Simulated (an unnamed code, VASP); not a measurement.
# Cross-check of CaSe between VASP and the unnamed code

Wanted: the spread between two codes on one cell, functional and k mesh. The cell is taken from a series of runs on this material, whose earlier steps may have relaxed, scaled, displaced or heated it; both programs get it as it stands.

Main program and level: unnamed code; plane waves, with VASP 6.6.1 beside it; BLYP with D3(BJ).

### 1. Set-up

It takes space group Fm-3m (No. 225, cubic). Conventional cell: a = 5.940 Å, b = 5.940 Å, c = 5.940 Å, α = 90.00°, β = 90.00°, γ = 90.00°. Ca has 6 Se at 2.97 Å nearest. Nearest to Se lie 6 Ca at 2.97 Å. Farther neighbours and most contacts between anions are not listed.

### 2. VASP: relaxation of cell and atoms, BLYP with D3(BJ)

The relaxed volume is the usual yardstick between codes: in a stiff, nearly cubic crystal its relative difference is about their pressure difference at one cell divided by the bulk modulus.

Lines of VASP's logs that name or quote its potential files are left out.

INCAR reads:

```
PREC     = Accurate       # precision mode
ENCUT    = 600            # plane-wave cutoff, eV
EDIFF    = 1E-6           # SCF threshold, eV
ISMEAR   = 0              # smearing method
SIGMA    = 0.02           # smearing width, eV
LREAL    = F              # projectors in reciprocal space
LASPH    = T              # aspherical terms in the spheres
NELM     = 80             # most SCF steps
ALGO     = Normal         # electronic algorithm
ISIF     = 3              # what is computed and relaxed
LWAVE    = F              # write WAVECAR
LCHARG   = F              # write CHGCAR
GGA      = B5             # functional
ALDAX    = 1.0          
AGGAX    = 1.0          
AGGAC    = 1.0          
ALDAC    = 0.0          
IVDW     = 12             # dispersion correction
IBRION   = 2              # ionic algorithm
NSW      = 80             # ionic steps
EDIFFG   = -0.005         # ionic threshold
VDW_S6   = 1.0          
VDW_S8   = 2.6996       
VDW_A1   = 0.4298       
VDW_A2   = 4.2359
```

POSCAR reads:

```
CaSe
1.0
    0.0000000000      2.9702381052      2.9702381052
    2.9702381052      0.0000000000      2.9702381052
    2.9702381052      2.9702381052      0.0000000000
Ca Se
1 1
Direct
    0.0000000000      0.0000000000      0.0000000000
    0.5000000000      0.5000000000      0.5000000000
```

KPOINTS reads:

```
regular mesh
0
Gamma
  8 8 8
```

PAW data sets: Ca_sv and Se (PBE family, release 64).

Started as:

```sh
mpirun -np 1 vasp_std > vasp.out
```

Numbers of over 12 decimals in the logs are rounded to 6 here.

The log of the run:

```text
[banner, memory and clock lines left out]
POSCAR found type information on POSCAR CaSe
 POSCAR found :  2 types and       2 ions
|                                                                             |
|                                                                             |
|     You enforced a specific xc type in the INCAR file but a different       |
|     [... a line on the potential file left out ...]
|     I HOPE YOU KNOW WHAT YOU ARE DOING!                                     |
|                                                                             |

 LDA part: xc-table for (Slater(with rela. corr.)+VWN5), standard interpolation
 POSCAR, INCAR and KPOINTS ok, starting setup
 FFT: planning ... GRIDC
 FFT: planning ... GRID_SOFT
 FFT: planning ... GRID
 WAVECAR not read
 entering main loop
N       E                     dE             d eps       ncg     rms          rms(c)
DAV:   1     0.118573729913E+03    0.11857E+03   -0.82588E+03   696   0.137E+03
DAV:   2    -0.274072427519E+01   -0.12131E+03   -0.11536E+03   772   0.296E+02
DAV:   3    -0.842580951362E+01   -0.56851E+01   -0.56303E+01   900   0.612E+01
DAV:   4    -0.877203758475E+01   -0.34623E+00   -0.34557E+00  1292   0.125E+01
DAV:   5    -0.877348042379E+01   -0.14428E-02   -0.14427E-02   840   0.938E-01    0.432E+00
DAV:   6    -0.855214894825E+01    0.22133E+00   -0.51528E-01   864   0.343E+00    0.257E+00
DAV:   7    -0.854079023187E+01    0.11359E-01   -0.18892E-01  1084   0.255E+00    0.913E-01
DAV:   8    -0.854452065790E+01   -0.37304E-02   -0.20517E-02   852   0.126E+00    0.112E-01
DAV:   9    -0.854461667613E+01   -0.96018E-04   -0.16551E-03   860   0.366E-01    0.751E-02
DAV:  10    -0.854478200340E+01   -0.16533E-03   -0.56701E-04  1072   0.206E-01    0.295E-02
DAV:  11    -0.854477365633E+01    0.83471E-05   -0.12594E-04   864   0.111E-01    0.798E-03
DAV:  12    -0.854477376956E+01   -0.11323E-06   -0.64147E-06  1020   0.228E-02
   1 F= -.10173382E+02 E0= -.10173382E+02  d E =-.101734E+02
       N       E                     dE             d eps       ncg     rms          rms(c)
DAV:   1    -0.876518351690E+01   -0.22041E+00   -0.84571E+00   752   0.306E+01    0.329E+00
DAV:   2    -0.852753855858E+01    0.23764E+00   -0.60461E-01   764   0.841E+00    0.159E+00
DAV:   3    -0.845868240705E+01    0.68856E-01   -0.33915E-01  1212   0.528E+00    0.539E-01
DAV:   4    -0.846019669939E+01   -0.15143E-02   -0.73794E-03   856   0.111E+00    0.319E-01
DAV:   5    -0.846281187532E+01   -0.26152E-02   -0.71090E-03  1176   0.532E-01    0.435E-02
DAV:   6    -0.846268427570E+01    0.12760E-03   -0.39593E-04  1108   0.209E-01    0.389E-02
DAV:   7    -0.846270106364E+01   -0.16788E-04   -0.16979E-05  1080   0.342E-02    0.870E-03
DAV:   8    -0.846269879296E+01    0.22707E-05   -0.32903E-06   844   0.160E-02    0.933E-04
DAV:   9    -0.846269869937E+01    0.93590E-07   -0.31648E-07   604   0.513E-03
   2 F= -.10192275E+02 E0= -.10192275E+02  d E =-.188930E-01
       N       E                     dE             d eps       ncg     rms          rms(c)
DAV:   1    -0.848832541859E+01   -0.25627E-01   -0.22838E-01   748   0.518E+00    0.508E-01
DAV:   2    -0.848247632525E+01    0.58491E-02   -0.16909E-02   860   0.133E+00    0.274E-01
DAV:   3    -0.848049084097E+01    0.19855E-02   -0.10434E-02  1192   0.931E-01    0.944E-02
DAV:   4    -0.848050203109E+01   -0.11190E-04   -0.26740E-04   848   0.215E-01    0.529E-02
DAV:   5    -0.848056687760E+01   -0.64847E-04   -0.14921E-04  1192   0.102E-01    0.690E-03
DAV:   6    -0.848056502318E+01    0.18544E-05   -0.14206E-05   872   0.440E-02    0.824E-03
DAV:   7    -0.848056582531E+01   -0.80213E-06   -0.74212E-07   624   0.849E-03
   3 F= -.10193092E+02 E0= -.10193092E+02  d E =-.197095E-01
[... lines that VASP prints between these steps are left out, but for these:]
 reached required accuracy - stopping structural energy minimisation
```

From OUTCAR (step 2):

```text
 ion  position               nearest neighbor table
   1  0.000  0.000  0.000-   2 2.97   2 2.97   2 2.97   2 2.97   2 2.97   2 2.97
   2  0.500  0.500  0.500-   1 2.97   1 2.97   1 2.97   1 2.97   1 2.97   1 2.97

----------------------------------------------------------------------------------------

  volume of cell :      52.4087

  direct lattice vectors                    reciprocal lattice vectors
     0.000000000  2.970238105  2.970238105    -0.168336673  0.168336673  0.168336673
     2.970238105  0.000000000  2.970238105     0.168336673 -0.168336673  0.168336673
     2.970238105  2.970238105  0.000000000     0.168336673  0.168336673 -0.168336673

 Following reciprocal coordinates:
            Coordinates               Weight
  0.000000  0.000000  0.000000      1.000000
  0.125000  0.000000  0.000000      8.000000
  0.250000  0.000000  0.000000      8.000000
  0.375000  0.000000  0.000000      8.000000
  0.500000  0.000000  0.000000      4.000000
  0.125000  0.125000  0.000000      6.000000
  0.250000  0.125000  0.000000     24.000000
  0.375000  0.125000  0.000000     24.000000
  0.500000  0.125000  0.000000     24.000000
 -0.375000  0.125000  0.000000     24.000000
 -0.250000  0.125000  0.000000     24.000000
 -0.125000  0.125000  0.000000     12.000000
  0.250000  0.250000  0.000000      6.000000
  0.375000  0.250000  0.000000     24.000000
  0.500000  0.250000  0.000000     24.000000
[...]
2     -17.8102      2.00000
      3     -17.7076      2.00000
      4     -17.7022      2.00000
      5      -8.0925      2.00000
      6      -0.0331      2.00000
      7       1.6666      2.00000
      8       1.8648      2.00000
      9       7.5156      0.00000
     10       8.5800      0.00000
     11       8.6053      0.00000
     12       8.9015      0.00000

 k-point    10 :      -0.3750    0.1250    0.0000
  band No.  band energies     occupation
      1     -36.5774      2.00000
      2     -17.8046      2.00000
      3     -17.7110      2.00000
      4     -17.6980      2.00000
      5      -8.1239      2.00000
      6       0.0559      2.00000
      7       1.7376      2.00000
      8       1.8520      2.00000
      9       7.6437      0.00000
     10       8.1953      0.00000
     11       8.5237      0.00000
     12       9.0899      0.00000

 k-point    11 :      -0.2500    0.1250    0.0000
  band No.  band energies     occupation
      1     -36.5797      2.00000
      2     -17.7716      2.00000
      3     -17.7090      2.00000
      4     -17.6929      2.00000
      5      -8.3295      2.00000
      6       0.6747      2.00000
      7       2.0822      2.00000
      8       2.0852      2.00000
      9       7.2084      0.00000
     10       7.5551      0.00000
     11       8.1955      0.00000
     12       8.2903      0.00000

 k-point    12 :      -0.1250    0.1250    0.0000
  band No.  band energies     occupation
      1     -36.5826      2.00000
      2     -17.7319      2.00000
      3     -17.7008      2.00000
      4     -17.6899      2.00000
      5      -8.5725      2.00000
      6       1.5801      2.00000
      7       2.4785      2.00000
      8       2.5785      2.00000
      9       7.0174      0.00000
     10       7.0844      0.00000
     11       7.4200      0.00000
     12       7.5411      0.00000

 [... further k-points ...]

------------------------ aborting loop because EDIFF is reached ----------------------------------------

 Edisp (eV)   -1.71253

 E8    (eV) :    -1.2899

  FORCE on cell =-STRESS in cart. coord.  units (eV):
  Direction    XX          YY          ZZ          XY          YZ          ZX
  --------------------------------------------------------------------------------------
  augment    22.74840    22.74840    22.74840    -0.00000    -0.00000    -0.00000
  -------------------------------------------------------------------------------------
  Total      -0.00043    -0.00043    -0.00043     0.00000    -0.00000     0.00000
  in kB      -0.01378    -0.01378    -0.01378     0.00000    -0.00000     0.00000
  external pressure =       -0.01 kB  Pullay stress =        0.00 kB

 VOLUME and BASIS-vectors are now :
 -----------------------------------------------------------------------------
  energy-cutoff  :      600.00
  volume of cell :       49.92
      direct lattice vectors                 reciprocal lattice vectors
     0.000000000  2.922390181  2.922390181    -0.171092828  0.171092828  0.171092828
     2.922390181  0.000000000  2.922390181     0.171092828 -0.171092828  0.171092828
     2.922390181  2.922390181  0.000000000     0.171092828  0.171092828 -0.171092828

 POSITION                                       TOTAL-FORCE (eV/Angst)
 -----------------------------------------------------------------------------------
      0.00000      0.00000      0.00000         0.000000      0.000000      0.000000
      2.92239      2.92239      2.92239        -0.000000     -0.000000     -0.000000
 -----------------------------------------------------------------------------------
    total drift:                                0.000000      0.000000      0.000000

  FREE ENERGIE OF THE ION-ELECTRON SYSTEM (eV)
  ---------------------------------------------------
  free  energy   TOTEN  =       -10.1930917229 eV

  energy  without entropy=      -10.1930917229  energy(sigma->0) =      -10.19309172

 reached required accuracy - stopping structural energy minimisation

[... 12 further parts left out ...]
```

### 3. The unnamed code: relaxation of cell and atoms, BLYP with D3(BJ)

The unnamed code runs on its default PAW (the set named soft_2) files.

The same cell, functional (in two slightly different forms), mesh and smearing now go to the unnamed code, which takes its cutoff from its data sets.

input.yaml reads:

```yaml
crystal:
  lattice:
    - [0.0, 2.9702381052, 2.9702381052]
    - [2.9702381052, 0.0, 2.9702381052]
    - [2.9702381052, 2.9702381052, 0.0]
  atoms:
    - { symbol: Ca, position: [0.0, 0.0, 0.0] }
    - { symbol: Se, position: [0.5, 0.5, 0.5] }
kpoints:
  mp_grid: { grid: [8, 8, 8] }
hamiltonian:
  xc: blyp
  dispersion: d3bj
scf:
  occupations: { method: gaussian, width: 0.02 }
output:
  forces: true
  stress: true
  eigenvalues: true
relax:
  adjacent_minimum: "off"
  f_tol: 0.005
  max_steps: 60
  cell: { stress_tol: 0.03 }
```

Started as:

```sh
dft run input.yaml --threads 4 --pin off --max-ram 8192MiB --backend cpu --events-out ev --progress --plain --runs-dir out
```

The log of the run:

```text
Engine: dft, aarch64-unknown-linux-gnu
Pseudopotentials: kind: paw
Pseudopotential: Ca, paw, valence charge 10, recommended cutoff 420 eV (normal), Ca.paw
Pseudopotential: Se, paw, valence charge 16, recommended cutoff 420 eV (normal), Se.paw
Functional definition: BLYP
  parameter beta = 0.0042
  parameter a = 0.04918
  parameter b = 0.132
  parameter c = 0.2533
  parameter d = 0.349
  exchange = b88_x(beta = beta)
  correlation = lyp_c(a = a, b = b, c = c, d = d)
Crystal: 2 atoms, lattice volume = 52.409 Å³
Basis set: ecut = 420 eV, 965 PW (Γ), exchange–correlation on 60×60×60 points (8 copies of the dense FFT grid, shifted against one another)
Bands: 17, of which v1, the nominal top of the filled ones, is band 13 counted from 1 (12 counted from 0)
Symmetry: 48 space group operations
Space group: Fm-3m (ITA 225), of the structure as read, at distance tolerance 3.7e-5 Å
k-points: 29 of 512
Non-local potential: Ca, projectors of the file, l = 0: 3, l = 1: 2, l = 2: 2
Non-local potential: Se, projectors of the file, l = 0: 2, l = 1: 2, l = 2: 3, l = 3: 1
PAW form: soft (Blöchl's): semilocal exchange-correlation on the pseudo side does not see the compensation charge
PAW frozen core: Ca, regenerated for the run's functional, and the local potential with it (the file was generated under x = pbe(κ = 0.804, μ = 0.219515), c = pbe(β = 0.066725))
PAW frozen core: Se, regenerated for the run's functional, and the local potential with it (the file was generated under x = pbe(κ = 0.804, μ = 0.219515), c = pbe(β = 0.066725))
PAW one-centre angular grid: Ca, 110 points (default); XC on 64 Gauss nodes
PAW one-centre angular grid: Se, 590 points (default); XC on 64 Gauss nodes
Initial density: superposition of atomic densities (neutral atoms: chi_scale 0, normalization atom), corrected by the library's trained network
Initial wavefunctions: pseudopotential atomic-orbital guess
Functional: x = b88, c = lyp
SCF iter   1: F=—  HF=-7308.720934 eV  |F-HF|=—  |Δ(HF+E_count)|=         —  Δρ=6.14e-3  dr2=2.42e-2  ethr=1.77e-3  ⟨swp⟩=7.4  Hψ=2959  notcnv=0
preconditioner: auto → none  [insulator: Δε(μ)=2.284 eV  Ē_g=8.870 eV  σ=0.020 eV  W_gap=1.00  n_scr=14 (ndim 8)  ℏωp=14.5 eV  f_vac=0.002  D(μ)=0.00/eV (n_scr^D=0)  ε∞_Penn≈3.7]
SCF iter   2: F=—  HF=-7308.714340 eV  |F-HF|=—  |Δ(HF+E_count)|=   6.59e-3  Δρ=1.52e-3  dr2=1.59e-3  ethr=9.32e-5  ⟨swp⟩=2.0  Hψ=953  notcnv=0
SCF iter   3: F=—  HF=-7308.713616 eV  |F-HF|=—  |Δ(HF+E_count)|=   7.24e-4  Δρ=7.73e-4  dr2=1.95e-4  ethr=6.11e-6  ⟨swp⟩=2.1  Hψ=990  notcnv=0
SCF iter   4: F=—  HF=-7308.713650 eV  |F-HF|=—  |Δ(HF+E_count)|=   3.38e-5  Δρ=2.74e-4  dr2=2.10e-5  ethr=7.52e-7  ⟨swp⟩=2.0  Hψ=580  notcnv=0
SCF iter   5: F=—  HF=-7308.713671 eV  |F-HF|=—  |Δ(HF+E_count)|=   2.13e-5  Δρ=3.00e-5  dr2=2.44e-7  ethr=8.09e-8  ⟨swp⟩=2.0  Hψ=609  notcnv=0
SCF iter   6: F=-7308.713671 eV  HF=-7308.713671 eV  |F-HF|=8.99e-9  |Δ(HF+E_count)|=   4.22e-7  Δρ=4.13e-6  dr2=6.02e-9  ethr=3.85e-10  ⟨swp⟩=5.0  Hψ=2146  notcnv=0
SCF 1 converged in 6 iterations: F = -7308.713671 eV  dr2 = 6.02e-9
  greatest PAW one-centre occupation: 1.000 electrons in one spin orbital (limit 2), on the Se atom at site 1 (counted from 0), in its partial waves of l = 2
relax step   1: F+E_penalty+E_count = -7308.71367133 eV  Δ(F+E_penalty+E_count) = +0.000e0 eV  max|allowed force component| = 1.052e-30 eV/Å  Δτ_max = 0.0000 Å  P = -2.695 GPa  Ω = 52.409 Å³  (6 SCF iters, dr2 threshold 1.00e-7 eV, accepted)
[...]
relax step   2: F+E_penalty+E_count = -7308.73463859 eV  Δ(F+E_penalty+E_count) = -2.097e-2 eV  max|allowed force component| = 6.903e-31 eV/Å  Δτ_max = 0.0000 Å  P = +1.200 GPa  Ω = 48.622 Å³  energy of the carried Pulay correction = +2.941e-4 eV  (6 SCF iters, dr2 threshold 2.00e-7 eV, accepted)
[...]
relax step   3: F+E_penalty+E_count = -7308.73826142 eV  Δ(F+E_penalty+E_count) = -3.623e-3 eV  max|allowed force component| = 6.245e-31 eV/Å  Δτ_max = 0.0000 Å  P = -0.100 GPa  Ω = 49.728 Å³  energy of the carried Pulay correction = +2.059e-4 eV  (5 SCF iters, dr2 threshold 2.00e-7 eV, accepted)
[...]
relax step   4: F+E_penalty+E_count = -7308.73829641 eV  Δ(F+E_penalty+E_count) = -3.500e-5 eV  max|allowed force component| = 4.930e-31 eV/Å  Δτ_max = 0.0000 Å  P = -0.003 GPa  Ω = 49.641 Å³  energy of the carried Pulay correction = +2.128e-4 eV  (4 SCF iters, dr2 threshold 2.51e-8 eV, accepted)
[...]
relax step   5: F+E_penalty+E_count = -7308.73807100 eV  Δ(F+E_penalty+E_count) = +2.254e-4 eV  max|allowed force component| = 4.766e-31 eV/Å  Δτ_max = 0.0000 Å  P = -0.003 GPa  Ω = 49.641 Å³  stress off target by 2.82e-3 GPa  SCF on the basis re-selected at this cell (its energy is not comparable with the rows above)  (6 SCF iters)
basis re-selected at this cell: Δ(F+E_penalty+E_count) = +2.254e-4 eV, ΔP = +0.000 GPa vs the last step (what re-selecting the basis moved, of the pressure what is left beyond the Pulay correction that the steps carried, after the strain that the cell walked since its last selection, with what the two solves' SCF thresholds leave and, on support functions, any second-order correction that the steps lacked; it is no m [...]
SCF converged after 6 iterations
Free energy (F): -7308.738071 eV
Harris-Foulkes:  -7308.738071 eV  (|F-HF|=1.82e-12)
Internal energy: -7308.738071 eV  (E = F + TS)
E sigma→0 (E₀):  -7308.738071 eV
Fermi energy:    8.977165 eV
--- Per-component energies (eV) ---
  E_band       = -488.532853
  E_kinetic    = 401.492588
  E_local      = -3153.385399  (includes V_loc(G=0)·N_el)
  E_nonlocal   = -535.633470
  E_hartree    = 1455.626722
  E_xc         = -241.504969
  E_vxc        = -268.447142  (∫ρ·V_xc dr)
  E_paw        = -2789.208711  (= ΣΔE_a)
  E_vpaw       = 156.187769  (= ΣTr[D̂ρ^β])
  E_aug_tail   = -0.000633  (compensation charges beyond the density's cutoff)
  E_ewald      = -2444.680814
  E_disp       = -1.722508  (pairwise vdW)
  E_core_change = 0.279123  (= ΣΔE_core)
  E_smearing   = -0.000000  (= −TS)
  E_closure    = 0.000000  (closes the sum)
  Σ components = -7308.738071   (vs F -7308.738071, Δ=0.00e0)
--- Forces (eV/Å), atoms counted from 1 ---
  atom   1  Ca    -0.00000000     0.00000000     0.00000000
  atom   2  Se    -0.00000000     0.00000000    -0.00000000
  max |Σ_I F_I| component: 2.10e-30 eV/Å
--- Stress (GPa, compression-positive) ---
       -0.002821      -0.000000      -0.000000
       -0.000000      -0.002821      -0.000000
       -0.000000      -0.000000      -0.002821
  P = ⅓ Tr σ = -0.0028 GPa (-0.028 kbar)
--- Band table (eV; the first three rows and the last of 29) ---
  k-point 0: bands = [... 9 lower, -4.0114, 7.9507, 7.9507, 7.9507, 11.6251, 11.6251, 11.6251, 11.7247]
  k-point 1: bands = [... 9 lower, -3.9121, 7.1881, 7.6905, 7.6905, 11.6529, 11.8390, 11.8390, 12.6002]
  k-point 2: bands = [... 9 lower, -3.6600, 5.9289, 7.1978, 7.1978, 11.8056, 12.3602, 12.3602, 13.6486]
  k-point 28: bands = [... 9 lower, -3.3132, 5.9603, 5.9603, 6.2168, 12.3857, 12.3857, 13.2599, 13.6877]
--- Relaxed structure (4 steps of the walk, 4 accepted, 1 SCFs on fresh bases) ---
  F+E_penalty+E_count = -7308.73807100 eV   max|allowed force component| = 4.766e-31 eV/Å   (the final SCF, on the basis selected at the relaxed cell)
  cell:  # Å, volume = 49.6413 Å³
    - [0, 2.917009, 2.917009]
    - [2.917009, 0, 2.917009]
    - [2.917009, 2.917009, 0]
  atoms:
    - { symbol: Ca, position: [0, 0, 0] }
    - { symbol: Se, position: [0.5, 0.5, 0.5] }
```

Run time: 2.4 s. Hardware: 4 threads of Arm Neoverse V2, shared host; peak memory 0.32 GiB.

In the SCF lines HF is the Harris–Foulkes energy and dr2 the Hartree energy of the density residual, in eV; the loop may stop once dr2 is under the threshold and the program's other checks hold. Hψ counts applications of the Hamiltonian.

### 4. Side by side

Known differences besides the potentials themselves: the data sets hold 26 valence electrons in the unnamed code (on its default PAW (the set named soft_2) files) and 16 in VASP; the cutoff is 420 eV in the unnamed code and 600 eV in VASP; the unnamed code makes its cores anew for this functional, VASP keeps those of its PBE data sets; VASP's log shows a relativistic correction to its local exchange, the unnamed code's none; the unnamed code adds a Pulay correction to the stress that steers its cell, VASP none. Total energies have different zeros and are not compared.

Both answers:

| quantity | unnamed code | VASP | difference |
| --- | --- | --- | --- |
| volume (Å³) | 49.64 | 49.92 | -0.55 % |
| edge a after relaxation, in the typed setting (Å) | 4.125 | 4.133 | -0.18 % |

### 5. Results

| Quantity | Value |
| --- | --- |
| difference in volume (relaxation of cell and atoms, BLYP with D3(BJ)) | -0.55 % |

The difference in volume is -0.55 % (relaxation of cell and atoms, BLYP with D3(BJ)), within the 1.2 % picked in this series as the mark of a large difference, as far as the stopping tolerances let one tell. The data sets hold unlike numbers of valence electrons (26 in the unnamed code and 16 in VASP), so part of the differences may come from the potentials. How closely two codes agree says nothing of how well the functional describes the real material.

[Lines on the potential files, build, host, timing and source positions are cut from VASP's logs without a mark.]

[Logs are printed without paths, hosts, clocks, repeated set-up lines and the standing remarks that a program may print on its own settings, such as how far it seeks lower states.]

[Hosts, paths, dates, database ids (printed as entryN), source tags and the programs' standing remarks are cut or masked in the printed files.]

[VASP runs that did not converge can be left out without a line of their own.]
